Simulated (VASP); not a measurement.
CuPd (Skaergaardite), 2 atoms in the cell. The structure is cubic, space group Pm-3m (No. 221). Conventional cell: a = 2.984 Å, b = 2.984 Å, c = 2.984 Å, α = 90.00°, β = 90.00°, γ = 90.00°. Cu (site symmetry m-3m) has 8 Pd at 2.58 Å as nearest neighbours. Around Pd (site symmetry m-3m) lie 8 Cu at 2.58 Å. 

```yaml
Program: VASP 6.6.1
Task: relaxation of cell and atoms
Functional: r2SCAN
Potentials_or_basis: VASP PAW PBE potentials, release 64 (Cu, Pd)
Cutoff: 600 eV
k_mesh: 12 × 12 × 12
Occupations: methfessel-paxton, width 0.1 eV
Spin: no spin polarisation
Further_INCAR_settings: ALGO = Normal; EDIFF = 1e-07; IBRION = 2; EDIFFG = -0.005; NSW = 90; ISIF = 3
```

Potentials or basis: VASP PAW PBE potentials, release 64 (Cu, Pd).

The run is started by

```sh
$ cat potpaw_PBE.64/Cu/POTCAR potpaw_PBE.64/Pd/POTCAR > POTCAR
$ mpirun -np 1 vasp_std > vasp.out
```

Hardware: 1 thread of AMD EPYC 9R45 (Zen 5), with other jobs on the host.

**Question.** How long does it take, and how much memory?

**Answer.** Run time: 90 s on 1 thread of AMD EPYC 9R45 (Zen 5) (shared host), peak memory 0.14 GiB. Counts: scf iterations 18, k points 84, ion steps 1.
